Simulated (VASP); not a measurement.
# FeCO3 (R-3c) in VASP: single point with r2SCAN

Aim: the single point of FeCO3 with r2SCAN.

All numbers are computed with VASP 6.6.1; they aren't measurements. Logs are shortened: lines on timing, memory, paths and dates and some standing lists are left out, and cuts for length are marked.

## 1. The cell of the first run

The structure is trigonal, space group R-3c (No. 167). Conventional cell: a = 4.462 Å, b = 4.462 Å, c = 13.299 Å, α = 90.00°, β = 90.00°, γ = 120.00°. Within 2.6 Å of Fe (site symmetry -3) lie 6 O at 1.97 Å. Within 1.7 Å of C (site symmetry 32) lie 3 O at 1.24 Å. Within 1.7 Å of O (site symmetry 2) lie 1 C at 1.24 Å.

## 2. Single point, r2SCAN

Input file POSCAR:

```
FeCO3
1.0
    2.2308814800      1.2879971300      4.4331302700
   -2.2308814800      1.2879971300      4.4331302700
    0.0000000000     -2.5760041300      4.4331302700
Fe C O
2 2 6
Direct
    0.0000000000      0.0000000000      0.0000000000
    0.5000000000      0.5000000000      0.5000000000
    0.2500000000      0.2500000000      0.2500000000
    0.7500000000      0.7500000000      0.7500000000
    0.5279000000      0.9721000000      0.2500000000
    0.2500000000      0.5279000000      0.9721000000
    0.9721000000      0.2500000000      0.5279000000
    0.4721000000      0.0279000000      0.7500000000
    0.7500000000      0.4721000000      0.0279000000
    0.0279000000      0.7500000000      0.4721000000
```

Input file INCAR.step1:

```
SYSTEM = FeCO3
  PREC = Accurate
  ENCUT = 520
  ISMEAR = -1
  SIGMA = 0.1
  LREAL = .FALSE.
  LASPH = .TRUE.
  NELM = 80
  NBANDS = 41
  GGA = PE
  ALGO = Normal
  EDIFF = 1E-4
  LWAVE = .TRUE.
  LCHARG = .FALSE.
```

Input file INCAR.step2:

```
SYSTEM = FeCO3
  PREC = Accurate
  ENCUT = 520
  EDIFF = 1E-7
  ISMEAR = -1
  SIGMA = 0.1
  LREAL = .FALSE.
  LASPH = .TRUE.
  NELM = 80
  ALGO = Normal
  ISIF = 2
  LWAVE = .FALSE.
  LCHARG = .FALSE.
  METAGGA = R2SCAN
  LMIXTAU = .TRUE.
  NBANDS = 41
  ISTART = 1
```

Input file KPOINTS:

```
regular mesh
0
G
  7 7 7
  0 0 0
```

Potentials or basis: VASP PAW PBE potentials, release 64 (Fe, C, O).

The run is started by

```console
$ cat potpaw_PBE.64/Fe/POTCAR potpaw_PBE.64/C/POTCAR potpaw_PBE.64/O/POTCAR > POTCAR
$ cp INCAR.step1 INCAR
$ mpirun -np 1 vasp_std > vasp.out
$ cp INCAR.step2 INCAR
$ mpirun -np 1 vasp_std > vasp.out
```

OUTCAR:

```text
SYSTEM = FeCO3
   PREC = Accurate
   ENCUT = 520
   EDIFF = 1E-7
   ISMEAR = -1
   LREAL = .FALSE.
   LASPH = .TRUE.
   NELM = 80
   ISIF = 2
   METAGGA = R2SCAN
   ISTART = 1

 ion  position               nearest neighbor table
   1  0.000  0.000  0.000-   5 1.97   8 1.97   6 1.97   9 1.97   7 1.97  10 1.97
   2  0.500  0.500  0.500-   5 1.97   8 1.97   7 1.97  10 1.97   9 1.97   6 1.97
   3  0.250  0.250  0.250-   5 1.24   6 1.24   7 1.24
   4  0.750  0.750  0.750-   8 1.24   9 1.24  10 1.24
   5  0.528  0.972  0.250-   3 1.24   2 1.97   1 1.97
   6  0.250  0.528  0.972-   3 1.24   1 1.97   2 1.97
   7  0.972  0.250  0.528-   3 1.24   2 1.97   1 1.97
   8  0.472  0.028  0.750-   4 1.24   2 1.97   1 1.97
   9  0.750  0.472  0.028-   4 1.24   1 1.97   2 1.97
  10  0.028  0.750  0.472-   4 1.24   2 1.97   1 1.97

  LATTYP: Found a trigonal (rhomboedric) cell.
 ALAT       =     5.1272227156
 COS(alpha) =     0.6213668569

  Lattice vectors:

 A1 = (   2.2308814800,   1.2879971300,   4.4331302700)
 A2 = (  -2.2308814800,   1.2879971300,   4.4331302700)
 A3 = (   0.0000000000,  -2.5760041300,   4.4331302700)

Analysis of symmetry for initial positions (statically):
=====================================================================
 Subroutine PRICEL returns:
 Original cell was already a primitive cell.

 Routine SETGRP: Setting up the symmetry group for a
 trigonal (rhombohedral) supercell.

 Subroutine GETGRP returns: Found 12 space group operations
 (whereof  6 operations were pure point group operations)
 out of a pool of 12 trial point group operations.

The static configuration has the point symmetry S_6 .
 The point group associated with its full space group is D_3d.

Analysis of symmetry for dynamics (positions and initial velocities):
=====================================================================
 Subroutine PRICEL returns:
 Original cell was already a primitive cell.

 Routine SETGRP: Setting up the symmetry group for a
 trigonal (rhombohedral) supercell.

 Subroutine GETGRP returns: Found 12 space group operations
 (whereof  6 operations were pure point group operations)
 out of a pool of 12 trial point group operations.

The dynamic configuration has the point symmetry S_6 .
 The point group associated with its full space group is D_3d.

 Subroutine INISYM returns: Found 12 space group operations
 (whereof  6 operations are pure point group operations),
 and found     1 'primitive' translations

----------------------------------------------------------------------------------------

                                     Primitive cell

  volume of cell :      76.4283

  direct lattice vectors                    reciprocal lattice vectors
     2.230881480  1.287997130  4.433130270     0.224126653  0.129399544  0.075191510
    -2.230881480  1.287997130  4.433130270    -0.224126653  0.129399544  0.075191510
     0.000000000 -2.576004130  4.433130270     0.000000000 -0.258799087  0.075191222

  length of vectors
     5.127222716  5.127222716  5.127225494     0.269500950  0.269500950  0.269500812

  position of ions in fractional coordinates (direct lattice)
     0.000000000  0.000000000  0.000000000
     0.500000000  0.500000000  0.500000000
     0.250000000  0.250000000  0.250000000
     0.750000000  0.750000000  0.750000000
     0.527900000  0.972100000  0.250000000
     0.250000000  0.527900000  0.972100000
     0.972100000  0.250000000  0.527900000
     0.472100000  0.027900000  0.750000000
     0.750000000  0.472100000  0.027900000
     0.027900000  0.750000000  0.472100000

  ion indices of the primitive-cell ions
   primitive index   ion index
                 1           1
                 2           2
                 3           3
                 4           4
                 5           5
                 6           6
                 7           7
                 8           8
                 9           9
                10          10

----------------------------------------------------------------------------------------

 KPOINTS: regular mesh

Automatic generation of k-mesh.
 Grid dimensions read from file:
 generate k-points for:    7    7    7

 Generating k-lattice:

  Cartesian coordinates                     Fractional coordinates (reciprocal lattice)
     0.032018093  0.018485649  0.010741644     0.142857143  0.000000000  0.000000000
    -0.032018093  0.018485649  0.010741644     0.000000000  0.142857143  0.000000000
     0.000000000 -0.036971298  0.010741603     0.000000000  0.000000000  0.142857143

  Length of vectors
     0.038500136  0.038500136  0.038500116

  Shift w.r.t. Gamma in fractional coordinates (k-lattice)
     0.000000000  0.000000000  0.000000000

 Subroutine IBZKPT returns following result:
 ===========================================

 Found     44 irreducible k-points:

 Following reciprocal coordinates:
            Coordinates               Weight
  0.000000  0.000000  0.000000      1.000000
  0.142857  0.000000  0.000000      6.000000
  0.285714 -0.000000  0.000000      6.000000
  0.428571  0.000000  0.000000      6.000000
  0.142857  0.142857  0.000000      6.000000
  0.285714  0.142857  0.000000     12.000000
[... 16 lines left out ...]
  0.285714  0.285714  0.142857      6.000000
  0.428571  0.285714  0.142857     12.000000
 [... further k-points ...]
   k-points           NKPTS =     44   k-points in BZ     NKDIM =     44   number of bands    NBANDS=     41
   number of dos      NEDOS =    301   number of ions     NIONS =     10
   total plane-waves  NPLWV =  64000
   dimension x,y,z NGX =    40 NGY =   40 NGZ =   40
   dimension x,y,z NGXF=    80 NGYF=   80 NGZF=   80
   ions per type =               2   2   6
   NGX,Y,Z   is equivalent  to a cutoff of  12.97, 12.97, 12.97 a.u.
   NGXF,Y,Z  is equivalent  to a cutoff of  25.94, 25.94, 25.94 a.u.
 SYSTEM =  FeCO3
   PREC   = accura    normal or accurate (medium, high low for compatibility)
   ISTART =      1    job   : 0-new  1-cont  2-samecut
   ICHARG =      0    charge: 1-file 2-atom 10-const
   ISPIN  =      1    spin polarized calculation?
   LNONCOLLINEAR =      F non collinear calculations
   LSORBIT =      F    spin-orbit coupling
   LASPH  =      T    aspherical Exc in radial PAW
   ENCUT  =  520.0 eV  38.22 Ry    6.18 a.u.   9.53  9.53  9.53*2*pi/ulx,y,z
   NELM   =     80;   NELMIN=  2; NELMDL=  0     # of ELM steps
   EDIFF  = 0.1E-06   stopping-criterion for ELM
   LREAL  =      F    real-space projection
   EDIFFG = 0.1E-05   stopping-criterion for IOM
   NSW    =      0    number of steps for IOM
   IBRION =     -1    ionic relax: 0-MD 1-quasi-New 2-CG
   NFREE  =      0    steps in history (QN), initial steepest desc. (CG)
   ISIF   =      2    stress and relaxation
   ISYM   =      2    0-nonsym 1-usesym 2-fastsym
   POTIM  = 0.5000    time-step for ionic-motion
   TEBEG  =    0.0;   TEEND  =   0.0 temperature during run
   PSTRESS=    0.0 pullay stress
   NELECT =      60.0000    total number of electrons
   NUPDOWN=      -1.0000    fix difference up-down
   EMIN   =  10.00;   EMAX   =-10.00  energy-range for DOS
   EFERMI =   0.00;   METHOD = LEGACY
   ISMEAR =    -1;   SIGMA  =   0.10  broadening in eV -4-tet -1-fermi 0-gaus
   EFERMI_NEDOS =   21; number of points for ismear=-14 and -15
   IALGO  =     38    algorithm
   IMIX   =      4    mixing-type and parameters
     AMIX     =   0.40;   BMIX     =  1.00
     AMIX_MAG =   1.60;   BMIX_MAG =  1.00
  volume/ion in A,a.u.               =       7.64        51.58
  Fermi-wavevector in a.u.,A,eV,Ry     =   1.510221  2.853904 31.031724  2.280767
  Thomas-Fermi vector in A             =   2.620440
   LORBIT       =      0    0 simple, 1 ext, 2 COOP (PROOUT), +10 PAW based schemes
   METAGGA = R2SCAN    functional components
   LHFCALC =     F    Hartree Fock is set to
   AEXX    =    0.0000 exact exchange contribution
   IVDW    =     0    specifies the selected vdW correction
   LEPSILON=     F    determine dielectric tensor
   LRPA    =     F    only Hartree local field effects (RPA)
 non-spin polarized calculation
  energy-cutoff  :      520.00
  volume of cell :       76.43
 maximum number of plane-waves:      2079
 NGX is ok and might be reduce to    40
   NGX = 19   NGY = 19   NGZ = 19

 number of electron      60.0000009 magnetization

 Free energy of the ion-electron system (eV)
  ---------------------------------------------------
  ext. energy  EPLUGINS =         0.00000000
  ---------------------------------------------------
  free energy    TOTEN  =       -95.68766922 eV

  energy without entropy =      -95.68742729  energy(sigma->0) =      -95.68754825

 E-fermi :   7.2927     XC(G=0): -13.0878

 val. band max:        6.3574204344   @ k =   0.4286   0.4286   0.0000
 cond. band min:       8.0779359521   @ k =  -0.1429   0.1429   0.1429
 fundamental gap:      1.7205155177
 Fermi energy:         7.2926655526

 k-point     1 :       0.0000    0.0000    0.0000
  band No.  band energies     occupation
      1     -21.3114      2.00000
      2     -20.2987      2.00000
      3     -17.3194      2.00000
      4     -17.3194      2.00000
      5     -16.8743      2.00000
      6     -16.8743      2.00000
[... 33 lines left out ...]
     40      18.8640      0.00000
     41      18.8640      0.00000

 k-point     2 :       0.1429    0.0000    0.0000
  band No.  band energies     occupation
      1     -21.2425      2.00000
      2     -20.3335      2.00000
      3     -17.3195      2.00000
      4     -17.3076      2.00000
      5     -16.9487      2.00000
      6     -16.9164      2.00000
[... 33 lines left out ...]
     40      18.2961      0.00000
     41      18.6330      0.00000

 k-point     3 :       0.2857   -0.0000    0.0000
  band No.  band energies     occupation
      1     -21.0584      2.00000
      2     -20.4344      2.00000
      3     -17.3266      2.00000
      4     -17.2722      2.00000
      5     -17.1170      2.00000
      6     -17.0186      2.00000
[... 33 lines left out ...]
     40      17.3496      0.00000
     41      18.4327      0.00000

 k-point     4 :       0.4286    0.0000    0.0000
  band No.  band energies     occupation
      1     -20.8201      2.00000
      2     -20.5986      2.00000
      3     -17.3281      2.00000
      4     -17.2667      2.00000
      5     -17.2126      2.00000
      6     -17.1276      2.00000
[... 825 lines left out ...]
     40      17.7423      0.00000
     41      18.7314      0.00000

 k-point    23 :       0.2857    0.2857    0.1429
  band No.  band energies     occupation
      1     -21.1313      2.00000
      2     -20.4548      2.00000
      3     -17.3218      2.00000
      4     -17.2169      2.00000
      5     -17.0758      2.00000
      6     -16.9027      2.00000
[... 33 lines left out ...]
     40      17.8002      0.00000
     41      18.6775      0.00000

 k-point    24 :       0.4286    0.2857    0.1429
  band No.  band energies     occupation
      1     -20.9888      2.00000
      2     -20.5222      2.00000
      3     -17.3726      2.00000
      4     -17.2243      2.00000
      5     -17.1585      2.00000
      6     -16.9556      2.00000
[... 33 lines left out ...]
     40      17.2630      0.00000
     41      18.1094      0.00000

 [... further k-points ...]
[... 5 lines left out ...]
  --------------------------------------------------------------------------------------
  -------------------------------------------------------------------------------------
  Total       17.4959910     17.4960018      6.7552901      0.0000000     -0.0000050      0.0000000
  in kB      366.7709105    366.7711366    141.6120926      0.0000000     -0.0001051      0.0000000
  external PRESSURE =     291.7180465 kB  Pullay stress =       0.0000000 kB

 VOLUME and BASIS-vectors are now :
 -----------------------------------------------------------------------------
  energy-cutoff  :      520.00
  volume of cell :       76.43
      direct lattice vectors                 reciprocal lattice vectors
     2.230881480  1.287997130  4.433130270     0.224126653  0.129399544  0.075191510
    -2.230881480  1.287997130  4.433130270    -0.224126653  0.129399544  0.075191510
     0.000000000 -2.576004130  4.433130270     0.000000000 -0.258799087  0.075191222

 POSITION                                       TOTAL-FORCE (eV/Angst)
 -----------------------------------------------------------------------------------
      0.00000      0.00000      0.00000        -0.000000     -0.000000      0.000000
      0.00000     -0.00000      6.64970        -0.000000     -0.000000      0.000000
      0.00000     -0.00000      3.32485        -0.000000     -0.000000      0.000000
      0.00000     -0.00001      9.97454        -0.000000     -0.000000      0.000000
     -0.99096      1.28799      7.75798         3.595197     -0.000000     -0.000000
     -0.61996     -1.50220      7.75798        -1.797598      3.113533      0.000000
      1.61092      0.21419      7.75798        -1.797598     -3.113533      0.000000
      0.99096     -1.28800      5.54141        -3.595197     -0.000000     -0.000000
      0.61996      1.50219      5.54141         1.797598     -3.113533      0.000000
     -1.61092     -0.21420      5.54141         1.797598      3.113533      0.000000
 -----------------------------------------------------------------------------------
    total drift:                               -0.000000      0.000000      0.000000

  FREE ENERGIE OF THE ION-ELECTRON SYSTEM (eV)
  ---------------------------------------------------
  free  energy   TOTEN  =       -95.6876692183 eV

  energy  without entropy=      -95.6874272866  energy(sigma->0) =      -95.68754825
```

It took 20 min on 1 thread of Intel Xeon 8259CL, shared host; peak memory 0.33 GiB.

What came out:

- Free energy: -95.6877 eV
- Pressure: 29.2 GPa
- Largest force: 3.595 eV/Å
- Band gap on the k mesh: 1.72 eV (least direct gap 1.81 eV)

Forces on the atoms (eV/Å):
```
Fe   0.000  0.000  0.000
Fe   0.000  0.000  0.000
C    0.000  0.000  0.000
C    0.000  0.000  0.000
O    3.595  0.000  0.000
O   -1.798  3.114  0.000
O   -1.798 -3.114  0.000
O   -3.595  0.000  0.000
O    1.798 -3.114  0.000
O    1.798  3.114  0.000
```

Levels at points of the mesh, in eV from the valence-band top:
| k point | band 28 | band 29 | band 30 | band 31 | band 32 | band 33 |
| --- | --- | --- | --- | --- | --- | --- |
| (0.00, 0.00, 0.00) | -0.40 | -0.40 | -0.26 | 2.14 | 2.14 | 2.95 |

Caveat: the stress differs along the axes, from 14 to 37 GPa; the PAW data sets were made with another functional, which shifts forces and pressure a little; the run has no spin polarisation. A k mesh can miss the band edges.
